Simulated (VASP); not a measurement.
ZrOs, 2 atoms in the cell. The structure is cubic, space group Pm-3m (No. 221). The conventional cell has a = 3.263 Å, b = 3.263 Å, c = 3.263 Å, α = 90.00°, β = 90.00°, γ = 90.00°. Os (site symmetry m-3m) has 8 Zr at 2.83 Å as nearest neighbours. Zr (site symmetry m-3m) is surrounded by 8 Os at 2.83 Å. 

```yaml
Program: VASP 6.6.1
Task: single point
Functional: BLYP
Dispersion: D3(BJ)
Potentials_or_basis: VASP PAW PBE potentials, release 64 (Os_pv, Zr_sv)
Cutoff: 520 eV
k_mesh: 8 × 8 × 8
Occupations: methfessel-paxton, width 0.2 eV
Spin: no spin polarisation
Further_INCAR_settings: ALGO = Normal; EDIFF = 1e-07
```

Potentials or basis: VASP PAW PBE potentials, release 64 (Os_pv, Zr_sv).

Run with:

```bash
$ cat potpaw_PBE.64/Os_pv/POTCAR potpaw_PBE.64/Zr_sv/POTCAR > POTCAR
$ mpirun -np 1 vasp_std > vasp.out
```

Hardware: 1 thread of Intel(R) Xeon(R) Platinum 8488C (Sapphire Rapids), with other jobs on the host.

Task: Estimate the wall time of this run.

Result: Wall time 18 s on 1 thread of Intel(R) Xeon(R) Platinum 8488C (Sapphire Rapids) (shared host), peak memory 0.16 GiB. Counts: scf iterations 13, k points 35.
